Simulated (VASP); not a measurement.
# Ni3Pt: pressure against volume scale, fitted and tested on a withheld row

System: Ni3Pt, 3 Ni and 1 Pt in the cell, space group Pm-3m. From the study “Ni3Pt with r2SCAN + rVV10: from relaxation to properties”.

Method: r2SCAN with rVV10, spin-polarised from a ferromagnetic start; plane waves and PAW (Ni, Pt) (VASP 6.6.1). Settings shared by all rows: PAW datasets (Ni, Pt), PAW release PBE 64, 6×6×6 k-mesh, ENCUT 400 eV, ISMEAR 1, SIGMA 0.2 eV, starting moments 0.874 0.874 0.874 0.339 μB. The run is spin-polarised, with a total moment of 2.88 μB a cell. The k-sampling is coarse for a metal, so the Fermi level, moments, pressures and the shape of the cell carry errors. Only a few collinear orders were tried, on the cell as listed. No search among competing phases was made, and a listed structure need not be the one stable at ambient conditions. All values are for a static lattice at zero temperature.

Results; the value marked ? is withheld:

```tsv
volume scale	pressure (GPa)
0.94	17.11
0.96	?
0.98	4.97
1	-0.12
1.02	-4.62
1.04	-8.57
1.06	-12.07
```

Q: Choose a law, fit it, and give the withheld pressure (volume scale = 0.96).

**Law.** The bulk modulus is B = −dP/d ln V, and it changes with volume, so the pressure is fitted as a parabola in u = ln(V/1). In symbols, P = c0 + c1 u + c2 u², with pressure in GPa.

**Fit.** Least squares on 6 rows gives c0 = -0.11259, c1 = -240.395 and c2 = 610.815.

```tsv
volume scale	u	computed	fit	computed − fit
0.94	-0.061875	17.11	17.100	0.010
0.98	-0.020203	4.97	4.993	-0.023
1	0	-0.12	-0.113	-0.007
1.02	0.019803	-4.62	-4.634	0.014
1.04	0.039221	-8.57	-8.601	0.031
1.06	0.058269	-12.07	-12.046	-0.024
```

At V = 1, where u = 0, the slope gives B = −dP/d ln V = 240 GPa. The fit crosses zero pressure at u = -4.7e-4, V = 0.9995.

**Prediction.** At volume scale = 0.96, u = -0.040822, so the law predicts 10.719 GPa. The computed value is 10.69 GPa, 0.029 below the prediction (0.3 % of it). The row lies between fitted rows, so this is an interpolation. The miss is 1.4 times the rms residual of the fit, 0.020.

Wall times in the study that this comes from, which may hold more runs than are used here (VASP, SCF, r2SCAN+rVV10, spin-polarised, Ni3Pt, 4 atoms, k-mesh 6×6×6, cutoff 400 eV): 7 runs, 93 s to 1.7 min each, on 8 MPI ranks of AMD EPYC 7R43 (Zen 3), shared host.

[Lines on the potential files, build, host, timing and source positions are cut from VASP's logs without a mark.]

[Logs are printed without paths, hosts, clocks, repeated set-up lines and the standing remarks that a program may print on its own settings, such as how far it seeks lower states.]

[Hosts, paths, dates, database ids (printed as entryN), source tags and the programs' standing remarks are cut or masked in the printed files.]

[A measured line is paired with the nearest computed mode of its activity, which favours agreement.]

[In band tables of VASP the shares of atoms and orbitals are scaled to a sum of 1 inside the atoms' spheres.]
